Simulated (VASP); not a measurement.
# Li3Ag3Sn2 (R3m) in VASP: a series of runs

Li3Ag3Sn2 is run at these levels: PBEsol; tasks: single point.

Program: VASP 6.6.1. These are calculated values, not measurements. Logs are shortened: lines on timing, memory, paths and dates and some standing lists are left out, and cuts for length are marked.

### 1 The cell of the first run

The structure is trigonal, space group R3m (No. 160). The conventional cell has a = 4.713 Å, b = 4.713 Å, c = 22.962 Å, α = 90.00°, β = 90.00°, γ = 120.00°. Within 3.8 Å of Li (site symmetry 3m) lie 7 Ag at 2.86 to 3.33 Å and 4 Sn at 2.86 to 2.87 Å and 3 Li at 2.89 Å. Within 3.8 Å of Li (site symmetry 3m) lie 9 Ag at 2.88 to 3.34 Å and 4 Sn at 2.88 to 2.90 Å and 1 Li at 2.88 Å. Within 3.8 Å of Li (site symmetry 3m) lie 4 Ag at 2.85 to 2.88 Å and 4 Li at 2.88 to 2.89 Å and 6 Sn at 3.31 to 3.32 Å. Ag (site symmetry 3m) has 4 Li at 2.86 to 2.88 Å and 4 Ag at 2.88 to 2.89 Å and 6 Sn at 3.34 Å within 3.8 Å. Ag (site symmetry 3m) has 7 Li at 2.85 to 3.33 Å and 4 Sn at 2.88 to 2.91 Å and 3 Ag at 2.89 Å within 3.8 Å. Ag (site symmetry 3m) has 4 Sn at 2.83 to 2.88 Å and 9 Li at 2.88 to 3.34 Å and 1 Ag at 2.88 Å within 3.7 Å. Within 3.7 Å of Sn (site symmetry 3m) lie 7 Ag at 2.83 to 3.34 Å and 7 Li at 2.87 to 3.32 Å. Sn (site symmetry 3m) has 7 Li at 2.86 to 3.31 Å and 7 Ag at 2.88 to 3.34 Å within 3.8 Å.

### 2 Single point, PBEsol

INCAR reads:

```
SYSTEM = Li3Ag3Sn2
  PREC = Accurate
  ENCUT = 750
  EDIFF = 1E-6
  ISMEAR = -1
  SIGMA = 0.1
  LREAL = .FALSE.
  LASPH = .TRUE.
  NELM = 120
  ALGO = Normal
  ISIF = 2
  LWAVE = .FALSE.
  LCHARG = .FALSE.
  GGA = PS
  NBANDS = 45
  GGA_COMPAT = .FALSE.
```

KPOINTS reads:

```
Automatic mesh
0
G
  6 6 6
  0 0 0
```

POSCAR reads:

```
Li3Ag3Sn2
1.0
    2.3563321800      1.3604290184      7.6541107700
   -2.3563321800      1.3604290184      7.6541107700
    0.0000000000     -2.7208580368      7.6541107700
Li Ag Sn
3 3 2
Direct
    0.7493209967      0.7493209967      0.7493209967
    0.2505050000      0.2505050000      0.2505050000
    0.1250900000      0.1250900000      0.1250900000
    0.6248120033      0.6248120033      0.6248120033
    0.0010100000      0.0010100000      0.0010100000
    0.4992800033      0.4992800033      0.4992800033
    0.3759190033      0.3759190033      0.3759190033
    0.8740629967      0.8740629967      0.8740629967
```

Potentials or basis: VASP PAW PBE potentials, release 64 (Li_sv, Ag, Sn_d).

Launch:

```
$ cat potpaw_PBE.64/Li_sv/POTCAR potpaw_PBE.64/Ag/POTCAR potpaw_PBE.64/Sn_d/POTCAR > POTCAR
$ mpirun -np 1 vasp_std > vasp.out
```

OUTCAR:

```text
SYSTEM = Li3Ag3Sn2
   PREC = Accurate
   ENCUT = 750
   EDIFF = 1E-6
   ISMEAR = -1
   LREAL = .FALSE.
   LASPH = .TRUE.
   NELM = 120
   ISIF = 2
   GGA = PS

 ion  position               nearest neighbor table
   1  0.749  0.749  0.749-   4 2.86   8 2.86   7 2.87   7 2.87   7 2.87
   2  0.251  0.251  0.251-   4 2.88   4 2.88   4 2.88   7 2.88   8 2.90   8 2.90   8 2.90
   3  0.125  0.125  0.125-   5 2.85   6 2.88   6 2.88   6 2.88
   4  0.625  0.625  0.625-   1 2.86   2 2.88   2 2.88   2 2.88   6 2.88   5 2.89   5 2.89   5 2.89
                             8 3.34   8 3.34   8 3.34   7 3.34   7 3.34   7 3.34
   5  0.001  0.001  0.001-   3 2.85   7 2.88   7 2.88   7 2.88   4 2.89   4 2.89   4 2.89   8 2.91

   6  0.499  0.499  0.499-   7 2.83   3 2.88   3 2.88   3 2.88   4 2.88   8 2.88   8 2.88   8 2.88

   7  0.376  0.376  0.376-   6 2.83   1 2.87   1 2.87   1 2.87   2 2.88   5 2.88   5 2.88   5 2.88
                             4 3.34   4 3.34   4 3.34
   8  0.874  0.874  0.874-   1 2.86   6 2.88   6 2.88   6 2.88   2 2.90   2 2.90   2 2.90   5 2.91
                             4 3.34   4 3.34   4 3.34

  LATTYP: Found a trigonal (rhomboedric) cell.
 ALAT       =     8.1233293751
 COS(alpha) =     0.8317190718

  Lattice vectors:

 A1 = (   2.3563321800,   1.3604290184,   7.6541107700)
 A2 = (  -2.3563321800,   1.3604290184,   7.6541107700)
 A3 = (   0.0000000000,  -2.7208580368,   7.6541107700)

Analysis of symmetry for initial positions (statically):
=====================================================================
 Subroutine PRICEL returns:
 Original cell was already a primitive cell.

 Routine SETGRP: Setting up the symmetry group for a
 trigonal (rhombohedral) supercell.

 Subroutine GETGRP returns: Found  6 space group operations
 (whereof  6 operations were pure point group operations)
 out of a pool of 12 trial point group operations.

The static configuration has the point symmetry C_3v.

Analysis of symmetry for dynamics (positions and initial velocities):
=====================================================================
 Subroutine PRICEL returns:
 Original cell was already a primitive cell.

 Routine SETGRP: Setting up the symmetry group for a
 trigonal (rhombohedral) supercell.

 Subroutine GETGRP returns: Found  6 space group operations
 (whereof  6 operations were pure point group operations)
 out of a pool of 12 trial point group operations.

The dynamic configuration has the point symmetry C_3v.

 Subroutine INISYM returns: Found  6 space group operations
 (whereof  6 operations are pure point group operations),
 and found     1 'primitive' translations

----------------------------------------------------------------------------------------

                                     Primitive cell

  volume of cell :     147.2171

  direct lattice vectors                    reciprocal lattice vectors
     2.356332180  1.360429018  7.654110770     0.212194191  0.122510373  0.043549583
    -2.356332180  1.360429018  7.654110770    -0.212194191  0.122510373  0.043549583
     0.000000000 -2.720858037  7.654110770     0.000000000 -0.245020746  0.043549583

  length of vectors
     8.123329375  8.123329375  8.123329375     0.248860869  0.248860869  0.248860869

  position of ions in fractional coordinates (direct lattice)
     0.749320997  0.749320997  0.749320997
     0.250505000  0.250505000  0.250505000
     0.125090000  0.125090000  0.125090000
     0.624812003  0.624812003  0.624812003
     0.001010000  0.001010000  0.001010000
     0.499280003  0.499280003  0.499280003
     0.375919003  0.375919003  0.375919003
     0.874062997  0.874062997  0.874062997

  ion indices of the primitive-cell ions
   primitive index   ion index
                 1           1
                 2           2
                 3           3
                 4           4
                 5           5
                 6           6
                 7           7
                 8           8

----------------------------------------------------------------------------------------

 KPOINTS: Automatic mesh

Automatic generation of k-mesh.
 Grid dimensions read from file:
 generate k-points for:    6    6    6

 Generating k-lattice:

  Cartesian coordinates                     Fractional coordinates (reciprocal lattice)
     0.035365698  0.020418396  0.007258264     0.166666667 -0.000000000  0.000000000
    -0.035365698  0.020418396  0.007258264    -0.000000000  0.166666667  0.000000000
     0.000000000 -0.040836791  0.007258264     0.000000000  0.000000000  0.166666667

  Length of vectors
     0.041476812  0.041476812  0.041476812

  Shift w.r.t. Gamma in fractional coordinates (k-lattice)
     0.000000000  0.000000000  0.000000000

 Subroutine IBZKPT returns following result:
 ===========================================

 Found     32 irreducible k-points:

 Following reciprocal coordinates:
            Coordinates               Weight
  0.000000  0.000000  0.000000      1.000000
  0.166667  0.000000  0.000000      6.000000
  0.333333  0.000000  0.000000      6.000000
  0.500000  0.000000  0.000000      3.000000
  0.166667  0.166667  0.000000      6.000000
  0.333333  0.166667  0.000000     12.000000
[... 16 lines left out ...]
  0.500000  0.500000  0.166667      6.000000
 -0.333333  0.500000  0.166667     12.000000
 [... further k-points ...]
   k-points           NKPTS =     32   k-points in BZ     NKDIM =     32   number of bands    NBANDS=     45
   number of dos      NEDOS =    301   number of ions     NIONS =      8
   total plane-waves  NPLWV = 512000
   dimension x,y,z NGX =    80 NGY =   80 NGZ =   80
   dimension x,y,z NGXF=   160 NGYF=  160 NGZF=  160
   ions per type =               3   3   2
   NGX,Y,Z   is equivalent  to a cutoff of  16.37, 16.37, 16.37 a.u.
   NGXF,Y,Z  is equivalent  to a cutoff of  32.74, 32.74, 32.74 a.u.
 SYSTEM =  Li3Ag3Sn2
   PREC   = accura    normal or accurate (medium, high low for compatibility)
   ISTART =      0    job   : 0-new  1-cont  2-samecut
   ICHARG =      2    charge: 1-file 2-atom 10-const
   ISPIN  =      1    spin polarized calculation?
   LNONCOLLINEAR =      F non collinear calculations
   LSORBIT =      F    spin-orbit coupling
   LASPH  =      T    aspherical Exc in radial PAW
   ENCUT  =  750.0 eV  55.12 Ry    7.42 a.u.  18.14 18.14 18.14*2*pi/ulx,y,z
   NELM   =    120;   NELMIN=  2; NELMDL= -5     # of ELM steps
   EDIFF  = 0.1E-05   stopping-criterion for ELM
   LREAL  =      F    real-space projection
[... 7 lines left out ...]
   TEBEG  =    0.0;   TEEND  =   0.0 temperature during run
   PSTRESS=    0.0 pullay stress
   NELECT =      70.0000    total number of electrons
   NUPDOWN=      -1.0000    fix difference up-down
   EMIN   =  10.00;   EMAX   =-10.00  energy-range for DOS
   EFERMI =   0.00;   METHOD = LEGACY
   ISMEAR =    -1;   SIGMA  =   0.10  broadening in eV -4-tet -1-fermi 0-gaus
   EFERMI_NEDOS =   21; number of points for ismear=-14 and -15
   IALGO  =     38    algorithm
   IMIX   =      4    mixing-type and parameters
     AMIX     =   0.40;   BMIX     =  1.00
     AMIX_MAG =   1.60;   BMIX_MAG =  1.00
  volume/ion in A,a.u.               =      18.40       124.18
  Fermi-wavevector in a.u.,A,eV,Ry     =   1.277776  2.414646 22.214387  1.632711
  Thomas-Fermi vector in A             =   2.410356
   LORBIT       =      0    0 simple, 1 ext, 2 COOP (PROOUT), +10 PAW based schemes
   GGA     = PS    functional components
   LHFCALC =     F    Hartree Fock is set to
   AEXX    =    0.0000 exact exchange contribution
   IVDW    =     0    specifies the selected vdW correction
   LEPSILON=     F    determine dielectric tensor
   LRPA    =     F    only Hartree local field effects (RPA)
 non-spin polarized calculation
  energy-cutoff  :      750.00
  volume of cell :      147.22
 maximum number of plane-waves:      6917
 NGX is ok and might be reduce to    80
   NGX = 37   NGY = 37   NGZ = 37

 number of electron      70.0000003 magnetization

 Free energy of the ion-electron system (eV)
  ---------------------------------------------------
  ext. energy  EPLUGINS =         0.00000000
  ---------------------------------------------------
  free energy    TOTEN  =       -26.65937440 eV

  energy without entropy =      -26.58632400  energy(sigma->0) =      -26.62284920

 E-fermi :   6.2805     XC(G=0): -10.4383

 val. band max:        6.2611614324   @ k =  -0.3333   0.1667  -0.0000
 cond. band min:       6.3014503688   @ k =   0.1667   0.0000   0.0000
 fundamental gap:      0.0402889364
 Fermi energy:         6.2804990256

 k-point     1 :       0.0000    0.0000    0.0000
  band No.  band energies     occupation
      1     -39.4721      2.00000
      2     -39.4154      2.00000
      3     -39.3597      2.00000
      4     -14.8102      2.00000
      5     -14.8016      2.00000
      6     -14.8016      2.00000
[... 37 lines left out ...]
     44      11.3011      0.00000
     45      11.4897      0.00000

 k-point     2 :       0.1667    0.0000    0.0000
  band No.  band energies     occupation
      1     -39.4717      2.00000
      2     -39.4158      2.00000
      3     -39.3597      2.00000
      4     -14.8096      2.00000
      5     -14.8017      2.00000
      6     -14.8009      2.00000
[... 37 lines left out ...]
     44      10.8758      0.00000
     45      11.9618      0.00000

 k-point     3 :       0.3333    0.0000    0.0000
  band No.  band energies     occupation
      1     -39.4710      2.00000
      2     -39.4164      2.00000
      3     -39.3597      2.00000
      4     -14.8087      2.00000
      5     -14.8020      2.00000
      6     -14.7996      2.00000
[... 997 lines left out ...]
     44      12.6143      0.00000
     45      12.8617      0.00000

 k-point    24 :      -0.3333    0.5000    0.1667
  band No.  band energies     occupation
      1     -39.4707      2.00000
      2     -39.4167      2.00000
      3     -39.3597      2.00000
      4     -14.8081      2.00000
      5     -14.8019      2.00000
      6     -14.7996      2.00000
[... 37 lines left out ...]
     44      12.6113      0.00000
     45      12.8044      0.00000

 [... further k-points ...]

------------------------ aborting loop because EDIFF is reached ----------------------------------------

  FORCE on cell =-STRESS in cart. coord.  units (eV):
  Direction    XX          YY          ZZ          XY          YZ          ZX
  --------------------------------------------------------------------------------------
  -------------------------------------------------------------------------------------
  Total       -3.2110970     -3.2110970     -3.1168266      0.0000000      0.0000000      0.0000000
  in kB      -34.9466550    -34.9466550    -33.9207020      0.0000000      0.0000000      0.0000000
  external PRESSURE =     -34.6046707 kB  Pullay stress =       0.0000000 kB

 VOLUME and BASIS-vectors are now :
 -----------------------------------------------------------------------------
  energy-cutoff  :      750.00
  volume of cell :      147.22
      direct lattice vectors                 reciprocal lattice vectors
     2.356332180  1.360429018  7.654110770     0.212194191  0.122510373  0.043549583
    -2.356332180  1.360429018  7.654110770    -0.212194191  0.122510373  0.043549583
     0.000000000 -2.720858037  7.654110770     0.000000000 -0.245020746  0.043549583

 POSITION                                       TOTAL-FORCE (eV/Angst)
 -----------------------------------------------------------------------------------
      0.00000      0.00000     17.20616         0.000000      0.000000     -0.105500
      0.00000      0.00000      5.75218         0.000000      0.000000      0.087007
      0.00000      0.00000      2.87236         0.000000     -0.000000      0.020261
      0.00000      0.00000     14.34714         0.000000      0.000000     -0.003764
      0.00000      0.00000      0.02319         0.000000     -0.000000     -0.056215
      0.00000      0.00000     11.46463         0.000000      0.000000      0.113123
      0.00000      0.00000      8.63198         0.000000      0.000000     -0.084823
      0.00000      0.00000     20.07052         0.000000      0.000000      0.029912
 -----------------------------------------------------------------------------------
    total drift:                               -0.000000     -0.000000      0.000120

  FREE ENERGIE OF THE ION-ELECTRON SYSTEM (eV)
  ---------------------------------------------------
  free  energy   TOTEN  =       -26.6593744044 eV

  energy  without entropy=      -26.5863240019  energy(sigma->0) =      -26.62284920
```

Run time: 19 min. Hardware: 1 thread of Intel Xeon Platinum 8488C (Sapphire Rapids), shared host; peak memory 1.1 GiB.

What came out:

```yaml
Free_energy: -26.6594 eV
Pressure: -3.5 GPa
Largest_force: 0.113 eV/Å
Band_gap_on_the_k_mesh: zero (bands 35 and 36 overlap by 2.61 eV)
```

Forces on the atoms (eV/Å):
```
Li   0.000  0.000 -0.105
Li   0.000  0.000  0.087
Li   0.000  0.000  0.020
Ag   0.000  0.000 -0.004
Ag   0.000  0.000 -0.056
Ag   0.000  0.000  0.113
Sn   0.000  0.000 -0.085
Sn   0.000  0.000  0.030
```

Caveat: the cell stands under tension; the PAW data sets were made with another functional, which shifts forces and pressure a little; spin-orbit coupling is left out, which moves the levels of the heavy elements.

(Continued in part 2 of 2.)
